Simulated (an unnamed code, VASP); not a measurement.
# AlAs: VASP beside the unnamed code, part 2 of 2

Aim: how closely do two programs agree when they are given the same cell, functional and k mesh? The cell is taken from a series of runs on this material, whose earlier steps may have relaxed, scaled, displaced or heated it; both programs get it as it stands.

VASP 6.6.1 and the unnamed code.

So far: Set-up; VASP: zone-centre phonons, LDA.

### 3. The unnamed code: zone-centre phonons, LDA

Level of this step: the unnamed code beside VASP: Kohn-Sham DFT, plane waves, LDA (unnamed code).

The unnamed code runs on its PAW soft_1 files.

The same cell, functional (in two slightly different forms) and mesh now go to the unnamed code, which takes its cutoff from its data sets.

File input.yaml:

```yaml
crystal:
  lattice:
    - [0.0, 2.7862923465, 2.8425705006]
    - [2.7862923465, 0.0, 2.8425705006]
    - [2.7862923465, 2.7862923465, 0.0]
  atoms:
    - { symbol: Al, position: [0.0, 0.0, 0.0] }
    - { symbol: As, position: [0.75, 0.75, 0.75] }
kpoints:
  mp_grid: { grid: [12, 12, 12] }
hamiltonian:
  xc: lda
  pseudopotentials: { kind: paw, paw: { folder: soft_1 }, xc_functional: pbe }
scf:
  occupations: { method: fixed }
output:
  eigenvalues: true
phonons:
  method: dfpt
  dielectric: true
  rigid_motions: translations
```

Run with:

```console
$ dft run input.yaml --threads 4 --pin off --max-ram 10240MiB --backend cpu --events-out ev --progress --plain --runs-dir out
```

Numbers of over 12 decimals in the logs are rounded to 6 here.

What it wrote:

```text
Engine: dft, x86_64-unknown-linux-gnu
Pseudopotentials: kind: paw
Pseudopotential: Al, paw, valence charge 3, recommended cutoff 420 eV (normal), soft_1/Al.paw
Pseudopotential: As, paw, valence charge 15, recommended cutoff 420 eV (normal), soft_1/As.paw
Functional definition: SPW92
  exchange = slater_x
  correlation = pw_c
Crystal: 2 atoms, lattice volume = 44.136 Å³
Basis set: ecut = 420 eV, 885 PW (Γ), exchange–correlation on 54×54×54 points (8 copies of the dense FFT grid, shifted against one another)
Bands: 13, of which v1, the nominal top of the filled ones, is band 9 counted from 1 (8 counted from 0)
Symmetry: 8 space group operations
k-points: 868 of 1728 (irreducible under 1 space group operation, time reversal used)
Non-local potential: Al, projectors of the file, l = 0: 2, l = 1: 2, l = 2: 1
Non-local potential: As, projectors of the file, l = 0: 2, l = 1: 2, l = 2: 3, l = 3: 1
PAW form: soft (Blöchl's): semilocal exchange-correlation on the pseudo side does not see the compensation charge
PAW frozen core: Al, regenerated for the run's functional, and the local potential with it (the file was generated under x = pbe(κ = 0.804, μ = 0.219515), c = pbe(β = 0.066725))
PAW frozen core: As, regenerated for the run's functional, and the local potential with it (the file was generated under x = pbe(κ = 0.804, μ = 0.219515), c = pbe(β = 0.066725))
PAW one-centre angular grid: Al, 110 points (default); XC on 64 Gauss nodes
PAW one-centre angular grid: As, 590 points (default); XC on 64 Gauss nodes
Initial density: superposition of atomic densities (chi_scale 0.1, normalization cell, long waves kept (reshape's long-wave potential 0.00 eV rms))
Initial wavefunctions: pseudopotential atomic-orbital guess
Functional: x = slater, c = lda
SCF iter   1: F=—  HF=-5287.762076 eV  |F-HF|=—  |Δ(HF+E_count)|=         —  Δρ=3.84e-2  dr2=7.76e-1  ethr=3.10e-3  ⟨swp⟩=4.5  Hψ=58084  notcnv=0  defer=1541
preconditioner: auto → none  [insulator: Δε(μ)=1.812 eV  Ē_g=10.272 eV  n_scr=14 (ndim 8)  ℏωp=15.8 eV  f_vac=0.000  ε∞_Penn≈3.4]
SCF iter   2: F=—  HF=-5287.522269 eV  |F-HF|=—  |Δ(HF+E_count)|=   2.40e-1  Δρ=1.60e-2  dr2=8.41e-2  ethr=3.10e-3  ⟨swp⟩=2.1  Hψ=20878  notcnv=0  defer=1541
SCF iter   3: F=—  HF=-5287.496260 eV  |F-HF|=—  |Δ(HF+E_count)|=   2.60e-2  Δρ=4.23e-3  dr2=8.14e-3  ethr=4.67e-4  ⟨swp⟩=2.5  Hψ=20512  notcnv=0  defer=1630
SCF iter   4: F=—  HF=-5287.492742 eV  |F-HF|=—  |Δ(HF+E_count)|=   3.52e-3  Δρ=9.32e-4  dr2=2.15e-4  ethr=4.52e-5  ⟨swp⟩=2.0  Hψ=20682  notcnv=0  defer=1731
SCF iter   5: F=—  HF=-5287.492694 eV  |F-HF|=—  |Δ(HF+E_count)|=   4.76e-5  Δρ=1.66e-4  dr2=4.57e-6  ethr=1.20e-6  ⟨swp⟩=3.0  Hψ=17115  notcnv=0  defer=1735
SCF iter   6: F=—  HF=-5287.492694 eV  |F-HF|=—  |Δ(HF+E_count)|=   4.06e-7  Δρ=2.10e-5  dr2=6.89e-8  ethr=2.54e-8  ⟨swp⟩=2.0  Hψ=15903  notcnv=0
SCF iter   7: F=—  HF=-5287.492694 eV  |F-HF|=—  |Δ(HF+E_count)|=   4.01e-8  Δρ=7.77e-7  dr2=1.63e-10  ethr=3.83e-10  ⟨swp⟩=2.0  Hψ=16139  notcnv=0
SCF iter   8: F=-5287.492694 eV  HF=-5287.492694 eV  |F-HF|=1.82e-12  |Δ(HF+E_count)|=  6.64e-11  Δρ=1.19e-7  dr2=4.79e-12  ethr=1.00e-12  ⟨swp⟩=7.4  Hψ=66080  notcnv=0
SCF 1 converged in 8 iterations: F = -5287.492694 eV  dr2 = 4.79e-12
  greatest PAW one-centre occupation: 0.999 electrons in one spin orbital (limit 2), on the As atom at site 1 (counted from 0), in its partial waves of l = 2
NSCF: frozen V_eff on 3 k-points
DFPT response loops at Γ: preconditioner auto → none (the input reference at scf.mixing.eps_inf says where Resta's filter doesn't serve); β = 0.50; Broyden in place of MSR1
── the response to a field inside a basis, on 12×12×12 k-points: an SCF that follows is theirs, and a resumed run solves both again ──
Bands: 10, of which v1, the nominal top of the filled ones, is band 9 counted from 1 (8 counted from 0)
k-points: 468 of 1728 (irreducible under 2 space group operations, time reversal used)
Initial density: handed on by an earlier stage of this run
Initial wavefunctions: pseudopotential atomic-orbital guess (no wavefunctions were taken with the density)
Eigensolver: Dense (468 Hₖ)
SCF iter   1: F=—  HF=-5287.491880 eV  |F-HF|=—  |Δ(HF+E_count)|=         —  Δρ=7.37e-5  dr2=8.34e-7  ethr=1.00e-1
preconditioner: auto → none  [insulator: Δε(μ)=1.336 eV  Ē_g=7.754 eV  n_scr=14 (ndim 8)  ℏωp=15.8 eV  f_vac=0.001  ε∞_Penn≈5.2]
SCF iter   2: F=—  HF=-5287.491880 eV  |F-HF|=—  |Δ(HF+E_count)|=   1.51e-7  Δρ=4.09e-5  dr2=2.93e-7  ethr=4.63e-9
SCF iter   3: F=-5287.491880 eV  HF=-5287.491880 eV  |F-HF|=3.09e-8  |Δ(HF+E_count)|=   7.19e-8  Δρ=8.67e-6  dr2=2.40e-8  ethr=1.63e-9
SCF 1 converged in 3 iterations: F = -5287.491880 eV  dr2 = 2.40e-8
DFPT response loops at Γ: mixed as the last ones told, above
WARN: field response: ε∞ stands inside a basis, on 12×12×12 points; the force constants stand on the 12×12×12 k-mesh, whose period is 13.69 times the interband length at k = (0.0000, 0.0000, 0.0000), direct gap 2.028 eV, under 14: take them and everything formed from them as unconverged, and compare with a denser kpoints.mp_grid
SCF converged after 8 iterations
Free energy (F): -5287.492694 eV
Harris-Foulkes:  -5287.492694 eV  (|F-HF|=1.82e-12)
Internal energy: -5287.492694 eV  (E = F + TS)
E sigma→0 (E₀):  -5287.492694 eV
Fermi energy:    6.188905 eV
--- Per-component energies (eV) ---
  E_band       = -272.507920
  E_kinetic    = 122.100457
  E_local      = -2365.687280  (includes V_loc(G=0)·N_el)
  E_nonlocal   = -378.833783
  E_hartree    = 1288.155552
  E_xc         = -108.136144
  E_vxc        = -104.163731  (∫ρ·V_xc dr)
  E_paw        = -2377.628393  (= ΣΔE_a)
  E_vpaw       = -122.234579  (= ΣTr[D̂ρ^β])
  E_aug_tail   = -0.000011  (compensation charges beyond the density's cutoff)
  E_ewald      = -1469.594037
  E_core_change = 2.130946  (= ΣΔE_core)
  E_smearing   = -0.000000  (= −TS)
  E_closure    = -0.000000  (closes the sum)
  Σ components = -5287.492694   (vs F -5287.492694, Δ=0.00e0)
--- Band table (eV; the first three rows and the last of 868) ---
  k-point 0: bands = [... 5 lower, -5.9058, 6.0872, 6.1889, 6.1889, 8.2167, 10.4621, 10.4621, 10.4920]
  k-point 1: bands = [... 5 lower, -5.8354, 5.3524, 6.0406, 6.1155, 8.7528, 10.5592, 10.6032, 10.6447]
  k-point 2: bands = [... 5 lower, -5.6302, 4.0114, 5.8379, 5.9365, 8.9883, 10.9006, 10.9173, 11.3861]
  k-point 867: bands = [... 5 lower, -4.4398, 0.4541, 5.2332, 5.4009, 8.2680, 10.7586, 10.9147, 13.8090]
--- Phonons (Γ-DFPT): 4 representative perturbations + reference, on 868 of 1728 k-points (Σ response iterations 12) ---
  k mesh reduced under 1 symmetry operation, with k and −k counted as one. Each operation leaves every solved perturbation unchanged. A smaller set is not considered because the run solves the response to a homogeneous field
  ASR residual: 5.904e-5 → 0.000e0 eV/Å²; symmetrization residual: 1.931e-6 eV/Å²
  ASR residual per site (eV/Å²): 2.40e-5 5.90e-5
  Γ frequencies (cm⁻¹): 0.00 0.00 0.00 361.55 361.55 364.10
  ε∞ (high-frequency dielectric tensor):
        9.353816     0.000000     0.000000
        0.000000     9.353816     0.000000
        0.000000     0.000000     9.469778
  ε⁰ (static dielectric tensor: ions relaxed, cell fixed):
       11.273314     0.000000     0.000000
        0.000000    11.273314     0.000000
        0.000000     0.000000    11.524102
  ε⁰ − ε∞ (ionic part):
        1.919498    -0.000000     0.000000
       -0.000000     1.919498    -0.000000
        0.000000    -0.000000     2.054323
  softest optical mode at Γ: 361.55 cm⁻¹; the repairs (sum rule, projections) moved no ω² at Γ by more than (0.60 cm⁻¹)²
  Born effective charges Z* (e; rows j = field, columns β = displacement):
    site 0:
         2.11294   -0.00000   -0.00000
         0.00000    2.11294    0.00000
         0.00000   -0.00000    2.20133
    site 1:
        -2.11294    0.00000    0.00000
         0.00000   -2.11294   -0.00000
        -0.00000    0.00000   -2.20133
  Z* charge neutrality: 9.480e-4 e pre-enforcement
  solved inside a basis spanned on kpoints, on 12×12×12 k-points, its susceptibility summed on 16×16×16: ε∞ is read to err by 2.7e-2, Z* by 1.7e-2 e (field_mesh: kpoints solves on kpoints); Z* is corrected for what the basis lacks
  optical modes at Γ without the LO–TO term, one row a degenerate level:
      ω (cm⁻¹)  modes    IR ((D/Å)²/amu)
        361.55      2            10.3844
        364.10      1             5.6357
  optical modes at Γ + LO–TO along q̂ = [1.0000, 0.0000, 0.0000]:
      ω (cm⁻¹)  modes    IR ((D/Å)²/amu)
        361.55      1             5.1922
        364.10      1             5.6357
        396.91      1             5.1922
  optical modes at Γ + LO–TO along q̂ = [0.0000, 1.0000, 0.0000]:
      ω (cm⁻¹)  modes    IR ((D/Å)²/amu)
        361.55      1             5.1922
        364.10      1             5.6357
        396.91      1             5.1922
  optical modes at Γ + LO–TO along q̂ = [0.0000, 0.0000, 1.0000]:
      ω (cm⁻¹)  modes    IR ((D/Å)²/amu)
        361.55      2            10.3844
        401.66      1             5.6357
```

Wall time 4 min (4 threads of Intel Xeon at 2.50GHz (Skylake/Cascade Lake), shared host); peak memory 1.9 GiB.

In the SCF lines HF is the Harris–Foulkes energy and dr2 the Hartree energy of the density residual, in eV; the loop may stop once dr2 is under the threshold and the program's other checks hold. Hψ counts applications of the Hamiltonian.

### 4. Differences

Known differences besides the potentials themselves: the two LDA forms differ slightly; fixed occupations in the unnamed code, narrow Gaussian smearing in VASP; VASP's response is taken on the typed mesh, the unnamed code refines its own for the field response alone; the data sets hold 18 valence electrons in the unnamed code (on its PAW soft_1 files) and 8 in VASP; the cutoff is 420 eV in the unnamed code and 500 eV in VASP; VASP's log shows a relativistic correction to its local exchange, the unnamed code's none. Total energies have different zeros and are not compared.

The two programs side by side:

| quantity | unnamed code | VASP | difference |
| --- | --- | --- | --- |
| ε∞ xx | 9.35 | 9.40 | -0.51 % |
| ε∞ yy | 9.35 | 9.40 | -0.51 % |
| ε∞ zz | 9.47 | 9.51 | -0.45 % |
| Born charge of Al1 (mean of the diagonal) (e) | 2.14 | 2.12 | +0.02 |
| Born charge of As2 (mean of the diagonal) (e) | -2.14 | -2.12 | -0.02 |
| optical mode 1 to 2 (cm⁻¹) | 361.6 | 364.1 | -0.70 % |
| optical mode 3 (cm⁻¹) | 364.1 | 366.8 | -0.72 % |

Modes are paired by rising frequency, not by their patterns, so a pair may set unlike modes beside each other; they are those without the splitting of longitudinal modes.

### 5. Outcome

```json
{
 "r.m.s. difference of the optical zone-centre modes, each program's sorted by frequency (zone-centre phonons, LDA)": "2.6 cm⁻¹",
 "difference in optical mode 3 (zone-centre phonons, LDA)": "-0.7 %"
}
```

In words: The r.m.s. difference of the optical zone-centre modes, each program's sorted by frequency is 2.6 cm⁻¹ (zone-centre phonons, LDA). The data sets hold unlike numbers of valence electrons (18 in the unnamed code and 8 in VASP), so part of the differences may come from the potentials. Among the rows given in per cent, the largest difference of the zone-centre phonons, LDA pair is in optical mode 3, -0.7 %. Such differences can come from data sets, numerical settings and the points named under the comparisons, not from the functional's error against experiment.

[Lines on the potential files, build, host, timing and source positions are cut from VASP's logs without a mark.]

[Logs are printed without paths, hosts, clocks, repeated set-up lines and the standing remarks that a program may print on its own settings, such as how far it seeks lower states.]

[Hosts, paths, dates, database ids (printed as entryN), source tags and the programs' standing remarks are cut or masked in the printed files.]

[VASP runs that did not converge can be left out without a line of their own.]
